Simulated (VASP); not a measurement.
# YbPd (Pm-3m) in VASP: a series of runs, part 2 of 2

VASP 6.6.1. The steps go on from the part before.

### Step 4. Relaxation of cell and atoms, PBEsol

File INCAR:

```
ALGO = Normal ; EDIFF = 1E-6
EDIFFG = -0.005 ; ENCUT = 600
GGA = PS ; IBRION = 2
ISIF = 3 ; ISMEAR = -1
LASPH = T ; LCHARG = F
LREAL = F ; LWAVE = F
NELM = 80 ; NSW = 80
PREC = Accurate ; SIGMA = 0.1
```

File KPOINTS:

```
k-points
0
Gamma
  8 8 8
```

File POSCAR:

```
YbPd
1.0
    3.4470000000      0.0000000000      0.0000000000
    0.0000000000      3.4470000000      0.0000000000
    0.0000000000      0.0000000000      3.4470000000
Yb Pd
1 1
Direct
    0.5000000000      0.5000000000      0.5000000000
    0.0000000000      0.0000000000      0.0000000000
```

Potentials or basis: VASP PAW PBE potentials, release 64 (Yb, Pd).

Command:

```sh
$ cat potpaw_PBE.64/Yb/POTCAR potpaw_PBE.64/Pd/POTCAR > POTCAR
$ mpirun -np 1 vasp_std > vasp.out
```

OUTCAR:

```text
EDIFF = 1E-6
   EDIFFG = -0.005
   ENCUT = 600
   GGA = PS
   IBRION = 2
   ISIF = 3
   ISMEAR = -1
   LASPH = T
   LREAL = F
   NELM = 80
   NSW = 80
   PREC = Accurate

 ion  position               nearest neighbor table
   1  0.500  0.500  0.500-   2 2.99   2 2.99   2 2.99   2 2.99   2 2.99   2 2.99   2 2.99   2 2.99

   2  0.000  0.000  0.000-   1 2.99   1 2.99   1 2.99   1 2.99   1 2.99   1 2.99   1 2.99   1 2.99

  LATTYP: Found a simple cubic cell.
 ALAT       =     3.4470000000

  Lattice vectors:

 A1 = (   3.4470000000,   0.0000000000,   0.0000000000)
 A2 = (   0.0000000000,   3.4470000000,   0.0000000000)
 A3 = (   0.0000000000,   0.0000000000,   3.4470000000)

Analysis of symmetry for initial positions (statically):
=====================================================================
 Subroutine PRICEL returns:
 Original cell was already a primitive cell.

 Routine SETGRP: Setting up the symmetry group for a
 simple cubic supercell.

 Subroutine GETGRP returns: Found 48 space group operations
 (whereof 48 operations were pure point group operations)
 out of a pool of 48 trial point group operations.

The static configuration has the point symmetry O_h .

Analysis of symmetry for dynamics (positions and initial velocities):
=====================================================================
 Subroutine PRICEL returns:
 Original cell was already a primitive cell.

 Routine SETGRP: Setting up the symmetry group for a
 simple cubic supercell.

 Subroutine GETGRP returns: Found 48 space group operations
 (whereof 48 operations were pure point group operations)
 out of a pool of 48 trial point group operations.

The dynamic configuration has the point symmetry O_h .

 Subroutine INISYM returns: Found 48 space group operations
 (whereof 48 operations are pure point group operations),
 and found     1 'primitive' translations

[... 137 lines left out ...]
 Free energy of the ion-electron system (eV)
  ---------------------------------------------------
  ext. energy  EPLUGINS =         0.00000000
  ---------------------------------------------------
  free energy    TOTEN  =       -11.45717993 eV

  energy without entropy =      -11.30263943  energy(sigma->0) =      -11.37990968

------------------------ aborting loop because EDIFF is reached ----------------------------------------

  FORCE on cell =-STRESS in cart. coord.  units (eV):
  Direction    XX          YY          ZZ          XY          YZ          ZX
  --------------------------------------------------------------------------------------
  -------------------------------------------------------------------------------------
  Total       -0.3925485     -0.3925485     -0.3925485     -0.0000000     -0.0000000      0.0000000
  in kB      -15.3560678    -15.3560678    -15.3560678     -0.0000000     -0.0000000      0.0000000
  external PRESSURE =     -15.3560678 kB  Pullay stress =       0.0000000 kB
[... 89 lines left out ...]
  FREE ENERGIE OF THE ION-ELECTRON SYSTEM (eV)
  ---------------------------------------------------
  free  energy   TOTEN  =       -11.4590657071 eV

  energy  without entropy=      -11.3041996438  energy(sigma->0) =      -11.38163268

[... ionic steps 4 to 14 ...]

--------------------------------------- Ionic step       15  -------------------------------------------

 number of electron      33.9999989 magnetization

------------------------ aborting loop because EDIFF is reached ----------------------------------------
[... 67 lines left out ...]
--------------------------------------- Ionic step       17  -------------------------------------------

 number of electron      33.9999989 magnetization

 Free energy of the ion-electron system (eV)
  ---------------------------------------------------
  ext. energy  EPLUGINS =         0.00000000
  ---------------------------------------------------
  free energy    TOTEN  =       -11.45906967 eV

  energy without entropy =      -11.30418539  energy(sigma->0) =      -11.38162753

 E-fermi :   5.1049     XC(G=0): -12.0088

 val. band max:        5.0973107461   @ k =   0.5000   0.2500   0.2500
 cond. band min:       5.1728742856   @ k =   0.5000   0.3750   0.3750
 fundamental gap:      0.0755635395
 Fermi energy:         5.1049394724

 k-point     1 :       0.0000    0.0000    0.0000
  band No.  band energies     occupation
      1     -46.2686      2.00000
      2     -18.3836      2.00000
      3     -18.3836      2.00000
      4     -18.3836      2.00000
      5      -1.2387      2.00000
      6       1.0810      2.00000
[... 565 lines left out ...]
     20       8.6935      0.00000
     21      11.2446      0.00000

 [... further k-points ...]

------------------------ aborting loop because EDIFF is reached ----------------------------------------

  FORCE on cell =-STRESS in cart. coord.  units (eV):
  Direction    XX          YY          ZZ          XY          YZ          ZX
  --------------------------------------------------------------------------------------
  -------------------------------------------------------------------------------------
  Total        0.0014086      0.0014086      0.0014086      0.0000000      0.0000000     -0.0000000
  in kB        0.0558507      0.0558507      0.0558507      0.0000000      0.0000000     -0.0000000
  external PRESSURE =       0.0558507 kB  Pullay stress =       0.0000000 kB
[... 17 lines left out ...]
  FREE ENERGIE OF THE ION-ELECTRON SYSTEM (eV)
  ---------------------------------------------------
  free  energy   TOTEN  =       -11.4590696742 eV

  energy  without entropy=      -11.3041853857  energy(sigma->0) =      -11.38162753

 reached required accuracy - stopping structural energy minimisation
```

OSZICAR:

```text
N       E                     dE             d eps       ncg     rms          rms(c)
DAV:   1     0.221059221806E+03    0.22106E+03   -0.13934E+04  2014   0.117E+04
[... 226 lines left out ...]
DAV:   1    -0.114593038995E+02   -0.23406E-03   -0.99688E-04  2433   0.102E+00    0.262E-01
DAV:   2    -0.114626304656E+02   -0.33266E-02   -0.93160E-03  1537   0.622E+00    0.890E-01
DAV:   3    -0.114591044612E+02    0.35260E-02   -0.71046E-03  1586   0.563E+00    0.751E-02
DAV:   4    -0.114590719476E+02    0.32514E-04   -0.15738E-04  2369   0.456E-01    0.230E-02
DAV:   5    -0.114590700429E+02    0.19048E-05   -0.18538E-05  2357   0.558E-02    0.169E-02
DAV:   6    -0.114590693928E+02    0.65011E-06   -0.10361E-05  2236   0.125E-01    0.113E-02
DAV:   7    -0.114590696742E+02   -0.28141E-06   -0.96243E-07  1149   0.211E-02
  17 F= -.11459070E+02 E0= -.11381628E+02  d E =-.226973E-05
```

It took 8.6 min on 1 thread of Intel Xeon Platinum 8488C (Sapphire Rapids), shared host; peak memory 0.23 GiB.

Results:

* Free energy: -11.4591 eV
* Relaxed volume: 20.20 Å³/atom
* Relaxed cell: a = 3.432 Å, b = 3.432 Å, c = 3.432 Å, α = 90.00°, β = 90.00°, γ = 90.00°
* Space group after relaxing (to 0.1 Å): Pm-3m (No. 221)
* Energy gained by relaxing: 0.9 meV/atom
* Ionic steps: 17
* Pressure after relaxing: 0.0 GPa
* Band gap on the k mesh: zero (bands 17 and 18 overlap by 0.30 eV)

The path:
```tsv
step	energy change (eV)	largest force (eV/Å)	pressure (GPa)	volume (Å³)
1	0.0000	0.0000	-1.54	40.96
2	0.0005	0.0000	1.41	39.80
3	-0.0019	0.0000	1.52	40.43
4	-0.0014	0.0000	0.40	40.69
5	-0.0011	0.0000	-0.63	40.77
6	-0.0013	0.0000	-0.62	40.72
7	-0.0013	0.0000	-1.02	40.70
8	-0.0014	0.0000	-0.83	40.70
9	-0.0019	0.0000	0.44	40.42
10	-0.0018	0.0000	-0.09	40.49
11	-0.0019	0.0000	-0.39	40.47
12	-0.0019	0.0000	-0.19	40.45
13	-0.0019	0.0000	-0.42	40.43
14	-0.0019	0.0000	-0.32	40.42
15	-0.0018	0.0000	1.31	40.29
16	-0.0019	0.0000	0.27	40.40
17	-0.0019	0.0000	0.01	40.41
```

Final structure:
```
Yb Pd
1.0
     3.43158    0.00000    0.00000
     0.00000    3.43158    0.00000
     0.00000    0.00000    3.43158
Yb Pd
1 1
Direct
  0.50000 0.50000 0.50000
  0.00000 0.00000 0.00000
```

Levels at points of the mesh, in eV from the Fermi level:
```csv
k point,band 14,band 15,band 16,band 17,band 18,band 19,band 20,band 21
"(0.00, 0.00, 0.00)",-0.44,-0.44,-0.44,-0.40,2.73,2.73,7.36,7.36
"(0.50, 0.00, 0.00)",-0.35,-0.31,-0.31,-0.26,-0.09,1.57,3.40,3.40
"(0.50, 0.50, 0.00)",-0.45,-0.37,-0.35,-0.24,1.73,1.73,3.11,6.23
"(0.50, 0.50, 0.50)",-0.38,-0.38,-0.38,-0.38,-0.38,-0.38,4.83,8.67
```

Caveat: the PAW data sets were made with another functional, which shifts forces and pressure a little; spin-orbit coupling is left out, which moves the levels of the heavy elements. Spin polarisation is off, so any magnetic state and its effect on volume and gap are missing.

### Step 5. Overview

```tsv
level	gap on the mesh (eV)	pressure (GPa)	relaxed volume (Å³/atom)
PBEsol+D3(BJ)	none	0.0	19.18
BLYP+D3(BJ)	none	0.0	20.11
PBEsol	none	0.0	20.20
```

Alike in all rows: task relaxation of cell and atoms; potentials or basis VASP PAW PBE potentials, release 64 (Yb, Pd); no spin polarisation; cell relaxed; k mesh 8 × 8 × 8; cutoff (eV) 600; smearing fermi-dirac 0.1 eV.

Caveats: the PAW data sets were made with another functional, which shifts forces and pressure a little; spin-orbit coupling is left out, which moves the levels of the heavy elements; the dispersion term is far too large for a dense solid, which distorts pressure and volume (at least some runs).

Total energies depend on the potentials used, so only differences within one code and one set of settings carry meaning.

The gap in the log of VASP goes by the Fermi energy; the results here count the filled bands.